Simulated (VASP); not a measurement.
# TiP (P6_3/mmc) in VASP: single point with r2SCAN

Aim: the single point of TiP with r2SCAN.

Everything below comes from runs of VASP 6.6.1. Logs are shortened: lines on timing, memory, paths and dates and some standing lists are left out, and cuts for length are marked.

## Step 1: The cell of the first run

The structure is hexagonal, space group P6_3/mmc (No. 194). The conventional cell has a = 3.499 Å, b = 3.499 Å, c = 11.682 Å, α = 90.00°, β = 90.00°, γ = 120.00°. Within 3.2 Å of Ti (site symmetry 3m) lie 6 P at 2.44 to 2.55 Å and 1 Ti at 3.12 Å. P (site symmetry -6m2) has 6 Ti at 2.55 Å and 12 P at 3.50 to 3.55 Å within 3.6 Å. P (site symmetry -3m) has 6 Ti at 2.44 Å within 3.2 Å.

## Step 2: Single point, r2SCAN

File POSCAR:

```
TiP
1.0
    3.4991435400      0.0000000000      0.0000000000
   -1.7495717700      3.0303471900      0.0000000000
    0.0000000000      0.0000000000     11.6818402400
Ti P
4 4
Direct
    0.3333333300      0.6666666700      0.3834848200
    0.6666666700      0.3333333300      0.8834848200
    0.6666666700      0.3333333300      0.6165151800
    0.3333333300      0.6666666700      0.1165151800
    0.6666666700      0.3333333300      0.2500000000
    0.3333333300      0.6666666700      0.7500000000
    0.0000000000      0.0000000000      0.5000000000
    0.0000000000      0.0000000000      0.0000000000
```

File INCAR.step1:

```
PREC = Accurate
ENCUT = 550
ISMEAR = 0
SIGMA = 0.1
LREAL = F
LASPH = T
NELM = 120
NBANDS = 44
GGA = PE
ALGO = Normal
EDIFF = 1E-5
LWAVE = T
LCHARG = F
GGA_COMPAT = F
```

File INCAR.step2:

```
PREC = Accurate
ENCUT = 550
EDIFF = 1E-6
ISMEAR = 0
SIGMA = 0.1
LREAL = F
LASPH = T
NELM = 120
ALGO = Normal
ISIF = 2
LWAVE = F
LCHARG = F
METAGGA = R2SCAN
LMIXTAU = T
NBANDS = 44
ISTART = 1
GGA_COMPAT = F
```

File KPOINTS:

```
Automatic mesh
0
Gamma
  6 6 2
```

Potentials or basis: VASP PAW PBE potentials, release 64 (Ti_sv, P).

Launch:

```sh
> cat potpaw_PBE.64/Ti_sv/POTCAR potpaw_PBE.64/P/POTCAR > POTCAR
> cp INCAR.step1 INCAR
> mpirun -np 1 vasp_std > vasp.out
> cp INCAR.step2 INCAR
> mpirun -np 1 vasp_std > vasp.out
```

OUTCAR:

```text
PREC = Accurate
   ENCUT = 550
   EDIFF = 1E-6
   ISMEAR = 0
   LREAL = F
   LASPH = T
   NELM = 120
   ISIF = 2
   METAGGA = R2SCAN
   ISTART = 1

 ion  position               nearest neighbor table
   1  0.333  0.667  0.383-   7 2.44   7 2.44   7 2.44   5 2.55   5 2.55   5 2.55
   2  0.667  0.333  0.883-   8 2.44   8 2.44   8 2.44   6 2.55   6 2.55   6 2.55
   3  0.667  0.333  0.617-   7 2.44   7 2.44   7 2.44   6 2.55   6 2.55   6 2.55
   4  0.333  0.667  0.117-   8 2.44   8 2.44   8 2.44   5 2.55   5 2.55   5 2.55
   5  0.667  0.333  0.250-   1 2.55   4 2.55   1 2.55   4 2.55   1 2.55   4 2.55
   6  0.333  0.667  0.750-   2 2.55   3 2.55   2 2.55   3 2.55   2 2.55   3 2.55
   7  0.000  0.000  0.500-   1 2.44   3 2.44   1 2.44   3 2.44   3 2.44   1 2.44
   8  0.000  0.000  0.000-   2 2.44   4 2.44   4 2.44   2 2.44   2 2.44   4 2.44

  LATTYP: Found a hexagonal cell.
 ALAT       =     3.4991435400
 C/A-ratio  =     3.3384855770

  Lattice vectors:

 A1 = (   3.4991435400,   0.0000000000,   0.0000000000)
 A2 = (  -1.7495717700,   3.0303471900,   0.0000000000)
 A3 = (   0.0000000000,   0.0000000000,  11.6818402400)

Analysis of symmetry for initial positions (statically):
=====================================================================
 Subroutine PRICEL returns:
 Original cell was already a primitive cell.

 Routine SETGRP: Setting up the symmetry group for a
 hexagonal supercell.

 Subroutine GETGRP returns: Found 24 space group operations
 (whereof 12 operations were pure point group operations)
 out of a pool of 24 trial point group operations.

The static configuration has the point symmetry D_3d.
 The point group associated with its full space group is D_6h.

Analysis of symmetry for dynamics (positions and initial velocities):
=====================================================================
 Subroutine PRICEL returns:
 Original cell was already a primitive cell.

 Routine SETGRP: Setting up the symmetry group for a
 hexagonal supercell.

 Subroutine GETGRP returns: Found 24 space group operations
 (whereof 12 operations were pure point group operations)
 out of a pool of 24 trial point group operations.

The dynamic configuration has the point symmetry D_3d.
 The point group associated with its full space group is D_6h.

 Subroutine INISYM returns: Found 24 space group operations
 (whereof 12 operations are pure point group operations),
 and found     1 'primitive' translations

[... 100 lines left out ...]
   NFREE  =      0    steps in history (QN), initial steepest desc. (CG)
   ISIF   =      2    stress and relaxation
   ISYM   =      2    0-nonsym 1-usesym 2-fastsym
   POTIM  = 0.5000    time-step for ionic-motion
   TEBEG  =    0.0;   TEEND  =   0.0 temperature during run
   PSTRESS=    0.0 pullay stress
   NELECT =      68.0000    total number of electrons
   NUPDOWN=      -1.0000    fix difference up-down
   EMIN   =  10.00;   EMAX   =-10.00  energy-range for DOS
   EFERMI =   0.00;   METHOD = LEGACY
   ISMEAR =     0;   SIGMA  =   0.10  broadening in eV -4-tet -1-fermi 0-gaus
   EFERMI_NEDOS =   21; number of points for ismear=-14 and -15
   IALGO  =     38    algorithm
   IMIX   =      4    mixing-type and parameters
     AMIX     =   0.40;   BMIX     =  1.00
     AMIX_MAG =   1.60;   BMIX_MAG =  1.00
  volume/ion in A,a.u.               =      15.48       104.49
  Fermi-wavevector in a.u.,A,eV,Ry     =   1.340467  2.533115 24.447638  1.796851
  Thomas-Fermi vector in A             =   2.468777
   LORBIT       =      0    0 simple, 1 ext, 2 COOP (PROOUT), +10 PAW based schemes
   METAGGA = R2SCAN    functional components
   LHFCALC =     F    Hartree Fock is set to
   AEXX    =    0.0000 exact exchange contribution
   IVDW    =     0    specifies the selected vdW correction
   LEPSILON=     F    determine dielectric tensor
   LRPA    =     F    only Hartree local field effects (RPA)
 non-spin polarized calculation
 Gauss-broadening in eV      SIGMA  =   0.10
  energy-cutoff  :      550.00
  volume of cell :      123.87
 maximum number of plane-waves:      3657
 NGX is ok and might be reduce to    28
   NGX = 13   NGY = 13   NGZ = 45

 number of electron      67.9999999 magnetization

 Free energy of the ion-electron system (eV)
  ---------------------------------------------------
  ext. energy  EPLUGINS =         0.00000000
  ---------------------------------------------------
  free energy    TOTEN  =       -98.23554896 eV

  energy without entropy =      -98.21948147  energy(sigma->0) =      -98.22751521

 E-fermi :   9.2207     XC(G=0): -12.1802

 val. band max:        9.1024117802   @ k =   0.0000   0.0000   0.5000
 cond. band min:       9.2286085071   @ k =   0.1667   0.1667   0.0000
 fundamental gap:      0.1261967270
 Fermi energy:         9.2207124835

 k-point     1 :       0.0000    0.0000    0.0000
  band No.  band energies     occupation
      1     -50.4348      2.00000
      2     -50.4251      2.00000
      3     -50.4237      2.00000
      4     -50.4139      2.00000
      5     -25.7376      2.00000
      6     -25.6536      2.00000
[... 647 lines left out ...]
     43      11.4178      0.00000
     44      11.4178      0.00000

------------------------ aborting loop because EDIFF is reached ----------------------------------------

  FORCE on cell =-STRESS in cart. coord.  units (eV):
  Direction    XX          YY          ZZ          XY          YZ          ZX
  --------------------------------------------------------------------------------------
  -------------------------------------------------------------------------------------
  Total        0.0723383      0.0723383      0.0497820      0.0000000      0.0000000      0.0000000
  in kB        0.9356497      0.9356497      0.6438992      0.0000000      0.0000000      0.0000000
  external PRESSURE =       0.8383996 kB  Pullay stress =       0.0000000 kB

 VOLUME and BASIS-vectors are now :
 -----------------------------------------------------------------------------
  energy-cutoff  :      550.00
  volume of cell :      123.87
      direct lattice vectors                 reciprocal lattice vectors
     3.499143540  0.000000000  0.000000000     0.285784218  0.164997596  0.000000000
    -1.749571770  3.030347190  0.000000000     0.000000000  0.329995191  0.000000000
     0.000000000  0.000000000 11.681840240     0.000000000  0.000000000  0.085602951

 POSITION                                       TOTAL-FORCE (eV/Angst)
 -----------------------------------------------------------------------------------
     -0.00000      2.02023      4.47981         0.000000     -0.000000     -0.003077
      1.74957      1.01012     10.32073        -0.000000      0.000000     -0.003077
      1.74957      1.01012      7.20203        -0.000000      0.000000      0.003077
     -0.00000      2.02023      1.36111         0.000000     -0.000000      0.003077
      1.74957      1.01012      2.92046         0.000000     -0.000000      0.000000
     -0.00000      2.02023      8.76138        -0.000000      0.000000      0.000000
      0.00000      0.00000      5.84092        -0.000000      0.000000      0.000000
      0.00000      0.00000      0.00000        -0.000000      0.000000      0.000000
 -----------------------------------------------------------------------------------
    total drift:                                0.000012     -0.000007      0.000017

  FREE ENERGIE OF THE ION-ELECTRON SYSTEM (eV)
  ---------------------------------------------------
  free  energy   TOTEN  =       -98.2355489551 eV

  energy  without entropy=      -98.2194814719  energy(sigma->0) =      -98.22751521
```

OUTCAR.step1:

```text
PREC = Accurate
   ENCUT = 550
   ISMEAR = 0
   LREAL = F
[... 893 lines left out ...]
      1.74957      1.01012      2.92046         0.000000      0.000000     -0.000000
     -0.00000      2.02023      8.76138        -0.000000     -0.000000     -0.000000
      0.00000      0.00000      5.84092        -0.000000      0.000000     -0.000000
      0.00000      0.00000      0.00000        -0.000000      0.000000     -0.000000
 -----------------------------------------------------------------------------------
    total drift:                                0.000012     -0.000007      0.000018

  FREE ENERGIE OF THE ION-ELECTRON SYSTEM (eV)
  ---------------------------------------------------
  free  energy   TOTEN  =       -62.4921799861 eV

  energy  without entropy=      -62.4767604974  energy(sigma->0) =      -62.48447024
```

OSZICAR.step1:

```text
N       E                     dE             d eps       ncg     rms          rms(c)
DAV:   1     0.880276759230E+03    0.88028E+03   -0.33646E+04  1232   0.181E+03
DAV:   2     0.573592471277E+02   -0.82292E+03   -0.80190E+03  1232   0.552E+02
DAV:   3    -0.594797796384E+02   -0.11684E+03   -0.11428E+03  1896   0.175E+02
DAV:   4    -0.719992520799E+02   -0.12519E+02   -0.12460E+02  1860   0.516E+01
DAV:   5    -0.726734758588E+02   -0.67422E+00   -0.67364E+00  1872   0.110E+01    0.257E+01
DAV:   6    -0.627461911295E+02    0.99273E+01   -0.74786E+01  1652   0.525E+01    0.850E+00
DAV:   7    -0.625048093166E+02    0.24138E+00   -0.90458E+00  1692   0.176E+01    0.585E+00
DAV:   8    -0.625000764960E+02    0.47328E-02   -0.81253E-01  1764   0.501E+00    0.133E+00
DAV:   9    -0.624890091064E+02    0.11067E-01   -0.16995E-01  1688   0.254E+00    0.666E-01
DAV:  10    -0.624920232006E+02   -0.30141E-02   -0.82425E-03  1584   0.595E-01    0.139E-01
DAV:  11    -0.624921837252E+02   -0.16052E-03   -0.97988E-04  1900   0.136E-01    0.554E-02
DAV:  12    -0.624921848530E+02   -0.11277E-05   -0.20233E-04  1688   0.767E-02    0.212E-02
DAV:  13    -0.624921799861E+02    0.48669E-05   -0.55088E-05  1364   0.505E-02
   1 F= -.62492180E+02 E0= -.62484470E+02  d E =-.154195E-01
```

Run time: 8.7 min. Hardware: 1 thread of Intel Xeon (Emerald Rapids), shared host; peak memory 0.31 GiB.

What came out:

```yaml
Free_energy: -98.2355 eV
Pressure: 0.1 GPa
Largest_force: 0.003 eV/Å
Band_gap_on_the_k_mesh: zero (bands 34 and 35 overlap by 0.89 eV)
```

Forces on the atoms (eV/Å):
```
Ti   0.000  0.000 -0.003
Ti   0.000  0.000 -0.003
Ti   0.000  0.000  0.003
Ti   0.000  0.000  0.003
P    0.000  0.000  0.000
P    0.000  0.000  0.000
P    0.000  0.000  0.000
P    0.000  0.000  0.000
```

Caveat: the PAW data sets were made with another functional, which shifts forces and pressure a little.

The gap in the log of VASP goes by the Fermi energy; the results here count the filled bands.